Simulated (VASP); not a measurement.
# Mo3Pt (Pm-3m) in VASP: relaxation of cell and atoms with LDA

Aim: the relaxation of cell and atoms of Mo3Pt with LDA.

All numbers are computed with VASP 6.6.1; they aren't measurements. Logs are shortened: lines on timing, memory, paths and dates and some standing lists are left out, and cuts for length are marked.

### Step 1. The cell of the first run

It takes space group Pm-3m (No. 221, cubic). Conventional cell: a = 3.974 Å, b = 3.974 Å, c = 3.974 Å, α = 90.00°, β = 90.00°, γ = 90.00°. Within 3.7 Å of Mo (site symmetry 4/mmm) lie 8 Mo at 2.81 Å and 4 Pt at 2.81 Å. Within 3.7 Å of Pt (site symmetry m-3m) lie 12 Mo at 2.81 Å.

### Step 2. Relaxation of cell and atoms, LDA

INCAR

```
SYSTEM = Mo3Pt
ALGO = Normal
EDIFF = 1E-7
EDIFFG = -0.02
ENCUT = 570
GGA = CA
GGA_COMPAT = .False.
IBRION = 2
ISIF = 3
ISMEAR = 0
LASPH = .True.
LCHARG = .False.
LREAL = .False.
LWAVE = .False.
NELM = 120
NELMIN = 4
NSW = 80
PREC = Accurate
SIGMA = 0.1
```

KPOINTS

```
k-points
0
Gamma
  7 7 7
  0 0 0
```

POSCAR

```
Mo3Pt
1.0
    3.9739840000      0.0000000000      0.0000000000
    0.0000000000      3.9739840000      0.0000000000
    0.0000000000      0.0000000000      3.9739840000
Mo Pt
3 1
Direct
    0.0000000000      0.5000000000      0.5000000000
    0.5000000000      0.0000000000      0.5000000000
    0.5000000000      0.5000000000      0.0000000000
    0.0000000000      0.0000000000      0.0000000000
```

Potentials or basis: VASP PAW LDA potentials, release 64 (Mo_sv, Pt_sv_GW).

The run is started by

```bash
cat potpaw_LDA.64/Mo_sv/POTCAR potpaw_LDA.64/Pt_sv_GW/POTCAR > POTCAR
mpirun -np 1 vasp_std > vasp.out
```

OUTCAR:

```text
SYSTEM = Mo3Pt
   EDIFF = 1E-7
   EDIFFG = -0.02
   ENCUT = 570
   GGA = CA
   IBRION = 2
   ISIF = 3
   ISMEAR = 0
   LASPH = .True.
   LREAL = .False.
   NELM = 120
   NELMIN = 4
   NSW = 80
   PREC = Accurate

 ion  position               nearest neighbor table
   1  0.000  0.500  0.500-   2 2.81   3 2.81   4 2.81   3 2.81   4 2.81   2 2.81   4 2.81   4 2.81
                             2 2.81   3 2.81   3 2.81   2 2.81
   2  0.500  0.000  0.500-   1 2.81   3 2.81   4 2.81   3 2.81   4 2.81   1 2.81   3 2.81   3 2.81
                             1 2.81   4 2.81   4 2.81   1 2.81
   3  0.500  0.500  0.000-   1 2.81   2 2.81   4 2.81   1 2.81   2 2.81   2 2.81   4 2.81   2 2.81
                             1 2.81   4 2.81   1 2.81   4 2.81
   4  0.000  0.000  0.000-   1 2.81   2 2.81   3 2.81   1 2.81   2 2.81   1 2.81   3 2.81   1 2.81
                             2 2.81   3 2.81   2 2.81   3 2.81

  LATTYP: Found a simple cubic cell.
 ALAT       =     3.9739840000

  Lattice vectors:

 A1 = (   3.9739840000,   0.0000000000,   0.0000000000)
 A2 = (   0.0000000000,   3.9739840000,   0.0000000000)
 A3 = (   0.0000000000,   0.0000000000,   3.9739840000)

Analysis of symmetry for initial positions (statically):
=====================================================================
 Subroutine PRICEL returns:
 Original cell was already a primitive cell.

 Routine SETGRP: Setting up the symmetry group for a
 simple cubic supercell.

 Subroutine GETGRP returns: Found 48 space group operations
 (whereof 48 operations were pure point group operations)
 out of a pool of 48 trial point group operations.

The static configuration has the point symmetry O_h .

Analysis of symmetry for dynamics (positions and initial velocities):
=====================================================================
 Subroutine PRICEL returns:
 Original cell was already a primitive cell.

 Routine SETGRP: Setting up the symmetry group for a
 simple cubic supercell.

 Subroutine GETGRP returns: Found 48 space group operations
 (whereof 48 operations were pure point group operations)
 out of a pool of 48 trial point group operations.

The dynamic configuration has the point symmetry O_h .

 Subroutine INISYM returns: Found 48 space group operations
 (whereof 48 operations are pure point group operations),
 and found     1 'primitive' translations

----------------------------------------------------------------------------------------

                                     Primitive cell

  volume of cell :      62.7593

  direct lattice vectors                    reciprocal lattice vectors
     3.973984000  0.000000000  0.000000000     0.251636645  0.000000000  0.000000000
     0.000000000  3.973984000  0.000000000     0.000000000  0.251636645  0.000000000
     0.000000000  0.000000000  3.973984000     0.000000000  0.000000000  0.251636645

  length of vectors
     3.973984000  3.973984000  3.973984000     0.251636645  0.251636645  0.251636645

  position of ions in fractional coordinates (direct lattice)
     0.000000000  0.500000000  0.500000000
     0.500000000  0.000000000  0.500000000
     0.500000000  0.500000000  0.000000000
     0.000000000  0.000000000  0.000000000

  ion indices of the primitive-cell ions
   primitive index   ion index
                 1           1
                 2           2
                 3           3
                 4           4

----------------------------------------------------------------------------------------

 KPOINTS: k-points

Automatic generation of k-mesh.
 Grid dimensions read from file:
 generate k-points for:    7    7    7

 Generating k-lattice:

  Cartesian coordinates                     Fractional coordinates (reciprocal lattice)
     0.035948092  0.000000000  0.000000000     0.142857143  0.000000000  0.000000000
     0.000000000  0.035948092  0.000000000     0.000000000  0.142857143  0.000000000
     0.000000000  0.000000000  0.035948092     0.000000000  0.000000000  0.142857143

  Length of vectors
     0.035948092  0.035948092  0.035948092

  Shift w.r.t. Gamma in fractional coordinates (k-lattice)
     0.000000000  0.000000000  0.000000000

 Subroutine IBZKPT returns following result:
 ===========================================

 Found     20 irreducible k-points:

 Following reciprocal coordinates:
            Coordinates               Weight
  0.000000  0.000000  0.000000      1.000000
  0.142857  0.000000  0.000000      6.000000
  0.285714  0.000000  0.000000      6.000000
  0.428571  0.000000  0.000000      6.000000
  0.142857  0.142857  0.000000     12.000000
  0.285714  0.142857  0.000000     24.000000
[... 12 lines left out ...]
  0.428571  0.428571  0.285714     24.000000
  0.428571  0.428571  0.428571      8.000000
   k-points           NKPTS =     20   k-points in BZ     NKDIM =     20   number of bands    NBANDS=     36
   number of dos      NEDOS =    301   number of ions     NIONS =      4
   total plane-waves  NPLWV =  32768
   dimension x,y,z NGX =    32 NGY =   32 NGZ =   32
   dimension x,y,z NGXF=    64 NGYF=   64 NGZF=   64
   ions per type =               3   1
   NGX,Y,Z   is equivalent  to a cutoff of  13.39, 13.39, 13.39 a.u.
   NGXF,Y,Z  is equivalent  to a cutoff of  26.77, 26.77, 26.77 a.u.
 SYSTEM =  Mo3Pt
   PREC   = accura    normal or accurate (medium, high low for compatibility)
   ISTART =      0    job   : 0-new  1-cont  2-samecut
   ICHARG =      2    charge: 1-file 2-atom 10-const
   ISPIN  =      1    spin polarized calculation?
   LNONCOLLINEAR =      F non collinear calculations
   LSORBIT =      F    spin-orbit coupling
   LASPH  =      T    aspherical Exc in radial PAW
   ENCUT  =  570.0 eV  41.89 Ry    6.47 a.u.   7.74  7.74  7.74*2*pi/ulx,y,z
   NELM   =    120;   NELMIN=  4; NELMDL= -5     # of ELM steps
   EDIFF  = 0.1E-06   stopping-criterion for ELM
   LREAL  =      F    real-space projection
   EDIFFG = -.2E-01   stopping-criterion for IOM
   NSW    =     80    number of steps for IOM
   IBRION =      2    ionic relax: 0-MD 1-quasi-New 2-CG
   NFREE  =      1    steps in history (QN), initial steepest desc. (CG)
   ISIF   =      3    stress and relaxation
   ISYM   =      2    0-nonsym 1-usesym 2-fastsym
   POTIM  = 0.5000    time-step for ionic-motion
   TEBEG  =    0.0;   TEEND  =   0.0 temperature during run
   PSTRESS=    0.0 pullay stress
   NELECT =      60.0000    total number of electrons
   NUPDOWN=      -1.0000    fix difference up-down
   EMIN   =  10.00;   EMAX   =-10.00  energy-range for DOS
   EFERMI =   0.00;   METHOD = LEGACY
   ISMEAR =     0;   SIGMA  =   0.10  broadening in eV -4-tet -1-fermi 0-gaus
   EFERMI_NEDOS =   21; number of points for ismear=-14 and -15
   IALGO  =     38    algorithm
   IMIX   =      4    mixing-type and parameters
     AMIX     =   0.40;   BMIX     =  1.00
     AMIX_MAG =   1.60;   BMIX_MAG =  1.00
  volume/ion in A,a.u.               =      15.69       105.88
  Fermi-wavevector in a.u.,A,eV,Ry     =   1.612745  3.047647 35.388040  2.600948
  Thomas-Fermi vector in A             =   2.707926
   LORBIT       =      0    0 simple, 1 ext, 2 COOP (PROOUT), +10 PAW based schemes
   GGA     = CA    functional components
   LHFCALC =     F    Hartree Fock is set to
   AEXX    =    0.0000 exact exchange contribution
   IVDW    =     0    specifies the selected vdW correction
   LEPSILON=     F    determine dielectric tensor
   LRPA    =     F    only Hartree local field effects (RPA)
 conjugate gradient relaxation of ions
 non-spin polarized calculation
 Gauss-broadening in eV      SIGMA  =   0.10
  energy-cutoff  :      570.00
  volume of cell :       62.76
 maximum number of plane-waves:      1959
 NGX is ok and might be reduce to    32
   NGX = 15   NGY = 15   NGZ = 15

--------------------------------------- Ionic step        1  -------------------------------------------

 number of electron      60.0000002 magnetization

 Free energy of the ion-electron system (eV)
  ---------------------------------------------------
  ext. energy  EPLUGINS =         0.00000000
  ---------------------------------------------------
  free energy    TOTEN  =       -44.00137600 eV

  energy without entropy =      -43.97632038  energy(sigma->0) =      -43.98884819

------------------------ aborting loop because EDIFF is reached ----------------------------------------

  FORCE on cell =-STRESS in cart. coord.  units (eV):
  Direction    XX          YY          ZZ          XY          YZ          ZX
  --------------------------------------------------------------------------------------
  -------------------------------------------------------------------------------------
  Total       -5.4503888     -5.4503888     -5.4503888      0.0000000     -0.0000000      0.0000000
  in kB     -139.1424754   -139.1424754   -139.1424754      0.0000000     -0.0000000      0.0000000
  external PRESSURE =    -139.1424754 kB  Pullay stress =       0.0000000 kB

 VOLUME and BASIS-vectors are now :
 -----------------------------------------------------------------------------
  energy-cutoff  :      570.00
  volume of cell :       62.76
      direct lattice vectors                 reciprocal lattice vectors
     3.973984000  0.000000000  0.000000000     0.251636645  0.000000000  0.000000000
     0.000000000  3.973984000  0.000000000     0.000000000  0.251636645  0.000000000
     0.000000000  0.000000000  3.973984000     0.000000000  0.000000000  0.251636645

 POSITION                                       TOTAL-FORCE (eV/Angst)
 -----------------------------------------------------------------------------------
      0.00000      1.98699      1.98699         0.000000      0.000000      0.000000
      1.98699      0.00000      1.98699         0.000000      0.000000      0.000000
      1.98699      1.98699      0.00000         0.000000      0.000000      0.000000
      0.00000      0.00000      0.00000         0.000000      0.000000      0.000000
 -----------------------------------------------------------------------------------
    total drift:                                0.000000     -0.000000     -0.000000

  FREE ENERGIE OF THE ION-ELECTRON SYSTEM (eV)
  ---------------------------------------------------
  free  energy   TOTEN  =       -44.0013760029 eV
[... 55 lines left out ...]
 VOLUME and BASIS-vectors are now :
 -----------------------------------------------------------------------------
  energy-cutoff  :      570.00
  volume of cell :       59.77
      direct lattice vectors                 reciprocal lattice vectors
     3.909929311 -0.000000000  0.000000000     0.255759100 -0.000000000  0.000000000
     0.000000000  3.909929311  0.000000000     0.000000000  0.255759100  0.000000000
    -0.000000000 -0.000000000  3.909929311    -0.000000000 -0.000000000  0.255759100

 POSITION                                       TOTAL-FORCE (eV/Angst)
 -----------------------------------------------------------------------------------
     -0.00000      1.95496      1.95496        -0.000000     -0.000000      0.000000
      1.95496     -0.00000      1.95496         0.000000     -0.000000      0.000000
      1.95496      1.95496      0.00000         0.000000      0.000000      0.000000
      0.00000      0.00000      0.00000         0.000000      0.000000      0.000000
 -----------------------------------------------------------------------------------
    total drift:                               -0.000000     -0.000000     -0.000000

  FREE ENERGIE OF THE ION-ELECTRON SYSTEM (eV)
  ---------------------------------------------------
  free  energy   TOTEN  =       -44.1444378183 eV

  energy  without entropy=      -44.1188892263  energy(sigma->0) =      -44.13166352

--------------------------------------- Ionic step        4  -------------------------------------------

 number of electron      59.9999995 magnetization

 Free energy of the ion-electron system (eV)
  ---------------------------------------------------
  ext. energy  EPLUGINS =         0.00000000
  ---------------------------------------------------
  free energy    TOTEN  =       -44.14491327 eV

  energy without entropy =      -44.11934753  energy(sigma->0) =      -44.13213040

 E-fermi :  12.3649     XC(G=0): -14.0118

 val. band max:       12.3542460129   @ k =   0.2857   0.0000   0.0000
 cond. band min:      12.3655537671   @ k =   0.4286   0.0000   0.0000
 fundamental gap:      0.0113077542
 Fermi energy:        12.3649247741

 k-point     1 :       0.0000    0.0000    0.0000
  band No.  band energies     occupation
      1     -86.2939      2.00000
      2     -48.0959      2.00000
      3     -47.7913      2.00000
      4     -47.7913      2.00000
      5     -40.6931      2.00000
      6     -40.6931      2.00000
[... 28 lines left out ...]
     35      15.9400      0.00000
     36      15.9400      0.00000
[... 752 lines left out ...]
 VOLUME and BASIS-vectors are now :
 -----------------------------------------------------------------------------
  energy-cutoff  :      570.00
  volume of cell :       59.62
      direct lattice vectors                 reciprocal lattice vectors
     3.906694148 -0.000000000  0.000000000     0.255970896 -0.000000000  0.000000000
     0.000000000  3.906694148  0.000000000     0.000000000  0.255970896  0.000000000
    -0.000000000 -0.000000000  3.906694148    -0.000000000 -0.000000000  0.255970896

 POSITION                                       TOTAL-FORCE (eV/Angst)
 -----------------------------------------------------------------------------------
     -0.00000      1.95335      1.95335        -0.000000     -0.000000      0.000000
      1.95335     -0.00000      1.95335         0.000000     -0.000000      0.000000
      1.95335      1.95335      0.00000         0.000000      0.000000      0.000000
      0.00000      0.00000      0.00000         0.000000      0.000000      0.000000
 -----------------------------------------------------------------------------------
    total drift:                                0.000000     -0.000000     -0.000000

  FREE ENERGIE OF THE ION-ELECTRON SYSTEM (eV)
  ---------------------------------------------------
  free  energy   TOTEN  =       -44.1449132712 eV

  energy  without entropy=      -44.1193475268  energy(sigma->0) =      -44.13213040

 reached required accuracy - stopping structural energy minimisation
```

Run time: 2.4 min. Hardware: 1 thread of Intel Xeon Platinum 8488C (Sapphire Rapids), shared host; peak memory 0.19 GiB.

What came out:

```
Free energy                           : -44.1449 eV
Relaxed volume                        : 14.91 Å³/atom
Relaxed cell                          : a = 3.907 Å, b = 3.907 Å, c = 3.907 Å, α = 90.00°, β = 90.00°, γ = 90.00°
Space group after relaxing (to 0.1 Å) : Pm-3m (No. 221)
Energy gained by relaxing             : 35.9 meV/atom
Ionic steps                           : 4
Pressure after relaxing               : -0.2 GPa
Band gap on the k mesh                : zero (bands 30 and 31 overlap by 3.80 eV)
```

Step by step:
| step | energy change (eV) | largest force (eV/Å) | pressure (GPa) | volume (Å³) |
| --- | --- | --- | --- | --- |
| 1 | 0.0000 | 0.0000 | -13.91 | 62.76 |
| 2 | 1.3050 | 0.0000 | 63.22 | 51.18 |
| 3 | -0.1431 | 0.0000 | -0.90 | 59.77 |
| 4 | -0.1435 | 0.0000 | -0.16 | 59.62 |

Final structure:
```xyz
4
Lattice="3.9067 0.0000 0.0000 0.0000 3.9067 0.0000 0.0000 0.0000 3.9067" Properties=species:S:1:pos:R:3 pbc="T T T"
Mo    0.0000    1.9533    1.9533
Mo    1.9533    0.0000    1.9533
Mo    1.9533    1.9533    0.0000
Pt    0.0000    0.0000    0.0000
```

Levels at points of the mesh, in eV from the Fermi level:
| k point | band 27 | band 28 | band 29 | band 30 | band 31 | band 32 |
| --- | --- | --- | --- | --- | --- | --- |
| (0.00, 0.00, 0.00) | 0.32 | 0.32 | 3.01 | 3.01 | 3.01 | 3.30 |

Caveat: spin-orbit coupling is left out, which moves the levels of the heavy elements.
